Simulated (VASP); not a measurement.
# SrCd in VASP: notebook, part 2 of 2

VASP 6.6.1. The steps go on from the part before.

### 4 Single point, PBEsol

Contents of INCAR:

```
PREC = Accurate
ENCUT = 520
EDIFF = 1E-6
ISMEAR = -1
SIGMA = 0.1
LREAL = False
LASPH = True
NELM = 60
ALGO = Normal
ISIF = 2
LWAVE = False
LCHARG = True
GGA = PS
LELF = True
LVHAR = True
NBANDS = 18
```

Contents of KPOINTS:

```
regular mesh
0
Gamma
  9 9 9
```

Contents of POSCAR:

```
SrCd
1.0
    4.0030000000      0.0600450000      0.0600450000
    0.0600450000      4.0030000000      0.0600450000
    0.0600450000      0.0600450000      4.0030000000
Sr Cd
1 1
Direct
    0.5000000000      0.5000000000      0.5000000000
    0.0000000000      0.0000000000      0.0000000000
```

Potentials or basis: VASP PAW PBE potentials, release 64 (Sr_sv, Cd).

Run with:

```bash
> cat potpaw_PBE.64/Sr_sv/POTCAR potpaw_PBE.64/Cd/POTCAR > POTCAR
> mpirun -np 1 vasp_std > vasp.out
```

OUTCAR:

```text
PREC = Accurate
   ENCUT = 520
   EDIFF = 1E-6
   ISMEAR = -1
   LREAL = False
   LASPH = True
   NELM = 60
   ISIF = 2
   GGA = PS

 ion  position               nearest neighbor table
   1  0.500  0.500  0.500-   2 3.43   2 3.43   2 3.43   2 3.43   2 3.43   2 3.43   2 3.57   2 3.57

   2  0.000  0.000  0.000-   1 3.43   1 3.43   1 3.43   1 3.43   1 3.43   1 3.43   1 3.57   1 3.57

  LATTYP: Found a trigonal (rhomboedric) cell.
 ALAT       =     4.0039005737
 COS(alpha) =     0.0302114049

  Lattice vectors:

 A1 = (   4.0030000000,   0.0600450000,   0.0600450000)
 A2 = (   0.0600450000,   4.0030000000,   0.0600450000)
 A3 = (   0.0600450000,   0.0600450000,   4.0030000000)

Analysis of symmetry for initial positions (statically):
=====================================================================
 Subroutine PRICEL returns:
 Original cell was already a primitive cell.

 Routine SETGRP: Setting up the symmetry group for a
 trigonal (rhombohedral) supercell.

[... 162 lines left out ...]
  free energy    TOTEN  =        -3.69249951 eV

  energy without entropy =       -3.64816022  energy(sigma->0) =       -3.67032987

 E-fermi :   2.1722     XC(G=0):  -9.2879

 val. band max:        2.1063810171   @ k =  -0.3333   0.3333   0.3333
 cond. band min:       2.1771528067   @ k =   0.4444   0.4444   0.1111
 fundamental gap:      0.0707717896
 Fermi energy:         2.1722335332

 k-point     1 :       0.0000    0.0000    0.0000
  band No.  band energies     occupation
      1     -33.5246      2.00000
      2     -15.4881      2.00000
      3     -15.4881      2.00000
      4     -15.4746      2.00000
      5      -6.4592      2.00000
      6      -6.4592      2.00000
[... 481 lines left out ...]
      5      -6.4610      2.00000
      6      -6.3845      2.00000
[... 10 lines left out ...]
     17       8.4384      0.00000
     18       8.5969      0.00000

 [... further k-points ...]

------------------------ aborting loop because EDIFF is reached ----------------------------------------

  FORCE on cell =-STRESS in cart. coord.  units (eV):
  Direction    XX          YY          ZZ          XY          YZ          ZX
  --------------------------------------------------------------------------------------
  -------------------------------------------------------------------------------------
  Total       -0.1429241     -0.1429241     -0.1429241     -0.2430963     -0.2430963     -0.2430963
  in kB       -3.5723136     -3.5723136     -3.5723136     -6.0760668     -6.0760668     -6.0760668
  external PRESSURE =      -3.5723136 kB  Pullay stress =       0.0000000 kB

 VOLUME and BASIS-vectors are now :
 -----------------------------------------------------------------------------
  energy-cutoff  :      520.00
  volume of cell :       64.10
      direct lattice vectors                 reciprocal lattice vectors
     4.003000000  0.060045000  0.060045000     0.249923444 -0.003693450 -0.003693450
     0.060045000  4.003000000  0.060045000    -0.003693450  0.249923444 -0.003693450
     0.060045000  0.060045000  4.003000000    -0.003693450 -0.003693450  0.249923444

 POSITION                                       TOTAL-FORCE (eV/Angst)
 -----------------------------------------------------------------------------------
      2.06154      2.06154      2.06155         0.000000      0.000000     -0.000000
      0.00000      0.00000      0.00000        -0.000000     -0.000000      0.000000
 -----------------------------------------------------------------------------------
    total drift:                                0.000000      0.000000     -0.000000

  FREE ENERGIE OF THE ION-ELECTRON SYSTEM (eV)
  ---------------------------------------------------
  free  energy   TOTEN  =        -3.6924995107 eV

  energy  without entropy=       -3.6481602202  energy(sigma->0) =       -3.67032987
```

stdout:

```text
POSCAR found type information on POSCAR SrCd
 POSCAR found :  2 types and       2 ions
 scaLAPACK will be used
 -----------------------------------------------------------------------------
|                                                                             |
|                                                                             |
|     You enforced a specific xc type in the INCAR file but a different       |
|     I HOPE YOU KNOW WHAT YOU ARE DOING!                                     |
|                                                                             |
 -----------------------------------------------------------------------------

 LDA part: xc-table for (Slater+PW92), standard interpolation
 POSCAR, INCAR and KPOINTS ok, starting setup
 FFT: planning ... GRIDC
 FFT: planning ... GRID_SOFT
 FFT: planning ... GRID
 WAVECAR not read
 entering main loop
```

Run time: 1.9 min. Hardware: 1 thread of AMD EPYC 7R13, shared host; peak memory 0.22 GiB.

Results:

```yaml
Free_energy: -3.6925 eV
Pressure: -0.4 GPa
Band_gap_on_the_k_mesh: zero (bands 11 and 12 overlap by 2.00 eV)
```

Stress tensor (GPa, compression positive):
```
-0.36 -0.61 -0.61
-0.61 -0.36 -0.61
-0.61 -0.61 -0.36
```

Caveat: the PAW data sets were made with another functional, which shifts forces and pressure a little.

### 5 Single point, PBEsol

Contents of INCAR:

```
SYSTEM = SrCd
  PREC = Accurate
  ENCUT = 520
  EDIFF = 1E-7
  ISMEAR = -1
  SIGMA = 0.1
  LREAL = .False.
  LASPH = .True.
  NELM = 80
  ALGO = Normal
  ISIF = 2
  LWAVE = .False.
  LCHARG = .False.
  GGA = PS
  NBANDS = 18
```

Contents of KPOINTS:

```
regular mesh
0
Gamma
  9 9 9
  0 0 0
```

Contents of POSCAR:

```
SrCd
1.0
    4.0030000000     -0.0300225000     -0.0300225000
   -0.0300225000      4.0030000000     -0.0300225000
   -0.0300225000     -0.0300225000      4.0030000000
Sr Cd
1 1
Direct
    0.5000000000      0.5000000000      0.5000000000
    0.0000000000      0.0000000000      0.0000000000
```

Potentials or basis: VASP PAW PBE potentials, release 64 (Sr_sv, Cd).

Run with:

```bash
> cat potpaw_PBE.64/Sr_sv/POTCAR potpaw_PBE.64/Cd/POTCAR > POTCAR
> mpirun -np 1 vasp_std > vasp.out
```

OUTCAR:

```text
SYSTEM = SrCd
   PREC = Accurate
   ENCUT = 520
   EDIFF = 1E-7
   ISMEAR = -1
   LREAL = .False.
   LASPH = .True.
   NELM = 80
   ISIF = 2
   GGA = PS

 ion  position               nearest neighbor table
   1  0.500  0.500  0.500-   2 3.41   2 3.41   2 3.48   2 3.48   2 3.48   2 3.48   2 3.48   2 3.48

   2  0.000  0.000  0.000-   1 3.41   1 3.41   1 3.48   1 3.48   1 3.48   1 3.48   1 3.48   1 3.48

  LATTYP: Found a trigonal (rhomboedric) cell.
 ALAT       =     4.0032251624
 COS(alpha) =    -0.0149420690

  Lattice vectors:

 A1 = (   4.0030000000,  -0.0300225000,  -0.0300225000)
 A2 = (  -0.0300225000,   4.0030000000,  -0.0300225000)
 A3 = (  -0.0300225000,  -0.0300225000,   4.0030000000)

Analysis of symmetry for initial positions (statically):
=====================================================================
 Subroutine PRICEL returns:
 Original cell was already a primitive cell.

 Routine SETGRP: Setting up the symmetry group for a
 trigonal (rhombohedral) supercell.

 Subroutine GETGRP returns: Found 12 space group operations
 (whereof 12 operations were pure point group operations)
 out of a pool of 12 trial point group operations.

The static configuration has the point symmetry D_3d.

Analysis of symmetry for dynamics (positions and initial velocities):
=====================================================================
 Subroutine PRICEL returns:
 Original cell was already a primitive cell.

 Routine SETGRP: Setting up the symmetry group for a
 trigonal (rhombohedral) supercell.

 Subroutine GETGRP returns: Found 12 space group operations
 (whereof 12 operations were pure point group operations)
 out of a pool of 12 trial point group operations.

The dynamic configuration has the point symmetry D_3d.

 Subroutine INISYM returns: Found 12 space group operations
 (whereof 12 operations are pure point group operations),
 and found     1 'primitive' translations

[... 109 lines left out ...]
   ISMEAR =    -1;   SIGMA  =   0.10  broadening in eV -4-tet -1-fermi 0-gaus
   EFERMI_NEDOS =   21; number of points for ismear=-14 and -15
   IALGO  =     38    algorithm
   IMIX   =      4    mixing-type and parameters
     AMIX     =   0.40;   BMIX     =  1.00
     AMIX_MAG =   1.60;   BMIX_MAG =  1.00
  volume/ion in A,a.u.               =      32.07       216.40
  Fermi-wavevector in a.u.,A,eV,Ry     =   1.146009  2.165643 17.869029  1.313337
  Thomas-Fermi vector in A             =   2.282695
   LORBIT       =      0    0 simple, 1 ext, 2 COOP (PROOUT), +10 PAW based schemes
   GGA     = PS    functional components
   LHFCALC =     F    Hartree Fock is set to
   AEXX    =    0.0000 exact exchange contribution
   IVDW    =     0    specifies the selected vdW correction
   LEPSILON=     F    determine dielectric tensor
   LRPA    =     F    only Hartree local field effects (RPA)
 non-spin polarized calculation
  energy-cutoff  :      520.00
  volume of cell :       64.13
 maximum number of plane-waves:      1755
 NGX is ok and might be reduce to    30
   NGX = 15   NGY = 15   NGZ = 15

 number of electron      22.0000001 magnetization

 Free energy of the ion-electron system (eV)
  ---------------------------------------------------
  ext. energy  EPLUGINS =         0.00000000
  ---------------------------------------------------
  free energy    TOTEN  =        -3.70044307 eV

  energy without entropy =       -3.65599906  energy(sigma->0) =       -3.67822106

 E-fermi :   2.1680     XC(G=0):  -9.2863

 val. band max:        2.1296817300   @ k =  -0.4444   0.4444   0.1111
 cond. band min:       2.1798853082   @ k =  -0.3333  -0.3333   0.2222
 fundamental gap:      0.0502035782
 Fermi energy:         2.1680233928

 k-point     1 :       0.0000    0.0000    0.0000
  band No.  band energies     occupation
      1     -33.5279      2.00000
      2     -15.4924      2.00000
      3     -15.4834      2.00000
      4     -15.4834      2.00000
      5      -6.4571      2.00000
      6      -6.4571      2.00000
[... 481 lines left out ...]
      5      -6.4563      2.00000
      6      -6.3736      2.00000
[... 10 lines left out ...]
     17       8.4455      0.00000
     18       8.6562      0.00000

 [... further k-points ...]

------------------------ aborting loop because EDIFF is reached ----------------------------------------

  FORCE on cell =-STRESS in cart. coord.  units (eV):
  Direction    XX          YY          ZZ          XY          YZ          ZX
  --------------------------------------------------------------------------------------
  -------------------------------------------------------------------------------------
  Total       -0.1677221     -0.1677221     -0.1677221      0.1381521      0.1381521      0.1381521
  in kB       -4.1900350     -4.1900350     -4.1900350      3.4513174      3.4513174      3.4513174
  external PRESSURE =      -4.1900350 kB  Pullay stress =       0.0000000 kB

 VOLUME and BASIS-vectors are now :
 -----------------------------------------------------------------------------
  energy-cutoff  :      520.00
  volume of cell :       64.13
      direct lattice vectors                 reciprocal lattice vectors
     4.003000000 -0.030022500 -0.030022500     0.249840960  0.001887967  0.001887967
    -0.030022500  4.003000000 -0.030022500     0.001887967  0.249840960  0.001887967
    -0.030022500 -0.030022500  4.003000000     0.001887967  0.001887967  0.249840960

 POSITION                                       TOTAL-FORCE (eV/Angst)
 -----------------------------------------------------------------------------------
      1.97148      1.97148      1.97148         0.000000     -0.000000      0.000000
      0.00000      0.00000      0.00000        -0.000000      0.000000      0.000000
 -----------------------------------------------------------------------------------
    total drift:                               -0.000000      0.000000     -0.000000

  FREE ENERGIE OF THE ION-ELECTRON SYSTEM (eV)
  ---------------------------------------------------
  free  energy   TOTEN  =        -3.7004430661 eV

  energy  without entropy=       -3.6559990615  energy(sigma->0) =       -3.67822106
```

Wall time 2.1 min (1 thread of AMD EPYC 7R13, shared host); peak memory 0.21 GiB.

What came out:

```yaml
Free_energy: -3.7004 eV
Pressure: -0.4 GPa
Band_gap_on_the_k_mesh: zero (bands 11 and 12 overlap by 2.07 eV)
```

Caveat: the PAW data sets were made with another functional, which shifts forces and pressure a little.

### 6 Single point, PBEsol

Contents of INCAR:

```
PREC     = Accurate       # precision mode
ENCUT    = 520            # plane-wave cutoff, eV
EDIFF    = 1E-6           # SCF threshold, eV
ISMEAR   = -1             # smearing method
SIGMA    = 0.1            # smearing width, eV
LREAL    = F              # projectors in reciprocal space
LASPH    = T              # aspherical terms in the spheres
NELM     = 80             # most SCF steps
ALGO     = Normal         # electronic algorithm
ISIF     = 2              # what is computed and relaxed
LWAVE    = F              # write WAVECAR
LCHARG   = F              # write CHGCAR
GGA      = PS             # functional
NBANDS   = 18             # bands
```

Contents of KPOINTS:

```
regular mesh
0
Gamma
  9 9 9
```

Contents of POSCAR:

```
SrCd
1.0
    4.0030000000      0.0300225000      0.0300225000
    0.0300225000      4.0030000000      0.0300225000
    0.0300225000      0.0300225000      4.0030000000
Sr Cd
1 1
Direct
    0.5000000000      0.5000000000      0.5000000000
    0.0000000000      0.0000000000      0.0000000000
```

Potentials or basis: VASP PAW PBE potentials, release 64 (Sr_sv, Cd).

Run with:

```bash
> cat potpaw_PBE.64/Sr_sv/POTCAR potpaw_PBE.64/Cd/POTCAR > POTCAR
> mpirun -np 1 vasp_std > vasp.out
```

Wall time 86 s (1 thread of AMD EPYC 7R13, shared host); peak memory 0.22 GiB.

The run converged. Its results:

| Quantity | Value |
| --- | --- |
| Free energy | -3.7006 eV |
| Pressure | -0.4 GPa |
| Band gap on the k mesh | zero (bands 11 and 12 overlap by 2.02 eV) |

Stress tensor (GPa, compression positive):
```
-0.42 -0.32 -0.32
-0.32 -0.42 -0.32
-0.32 -0.32 -0.42
```

Levels at points of the mesh, in eV from the Fermi level:
| k point | band 8 | band 9 | band 10 | band 11 | band 12 | band 13 | band 14 | band 15 |
| --- | --- | --- | --- | --- | --- | --- | --- | --- |
| (0.00, 0.00, 0.00) | -8.48 | -8.46 | -5.84 | 1.32 | 1.32 | 4.00 | 4.00 | 4.02 |

Caveat: the PAW data sets were made with another functional, which shifts forces and pressure a little.

### 7 Summary

| cell | gap on the mesh (eV) | pressure (GPa) |
| --- | --- | --- |
| a = 4.003 Å, 2 atoms | none | -0.4 |
| a = 4.004 Å, angles 91.7°, 2 atoms | none | -0.4 |
| a = 4.004 Å, angles 88.3°, 2 atoms | none | -0.4 |
| a = 4.003 Å, angles 90.9°, 2 atoms | none | -0.4 |
| a = 4.003 Å, angles 89.1°, 2 atoms | none | -0.4 |

Alike in all rows: task single point; level PBEsol; potentials or basis VASP PAW PBE potentials, release 64 (Sr_sv, Cd); no spin polarisation; k mesh 9 × 9 × 9; cutoff (eV) 520; smearing fermi-dirac 0.1 eV.

Caveats: the PAW data sets were made with another functional, which shifts forces and pressure a little.

Absolute energies hang on the potentials; compare differences alone.
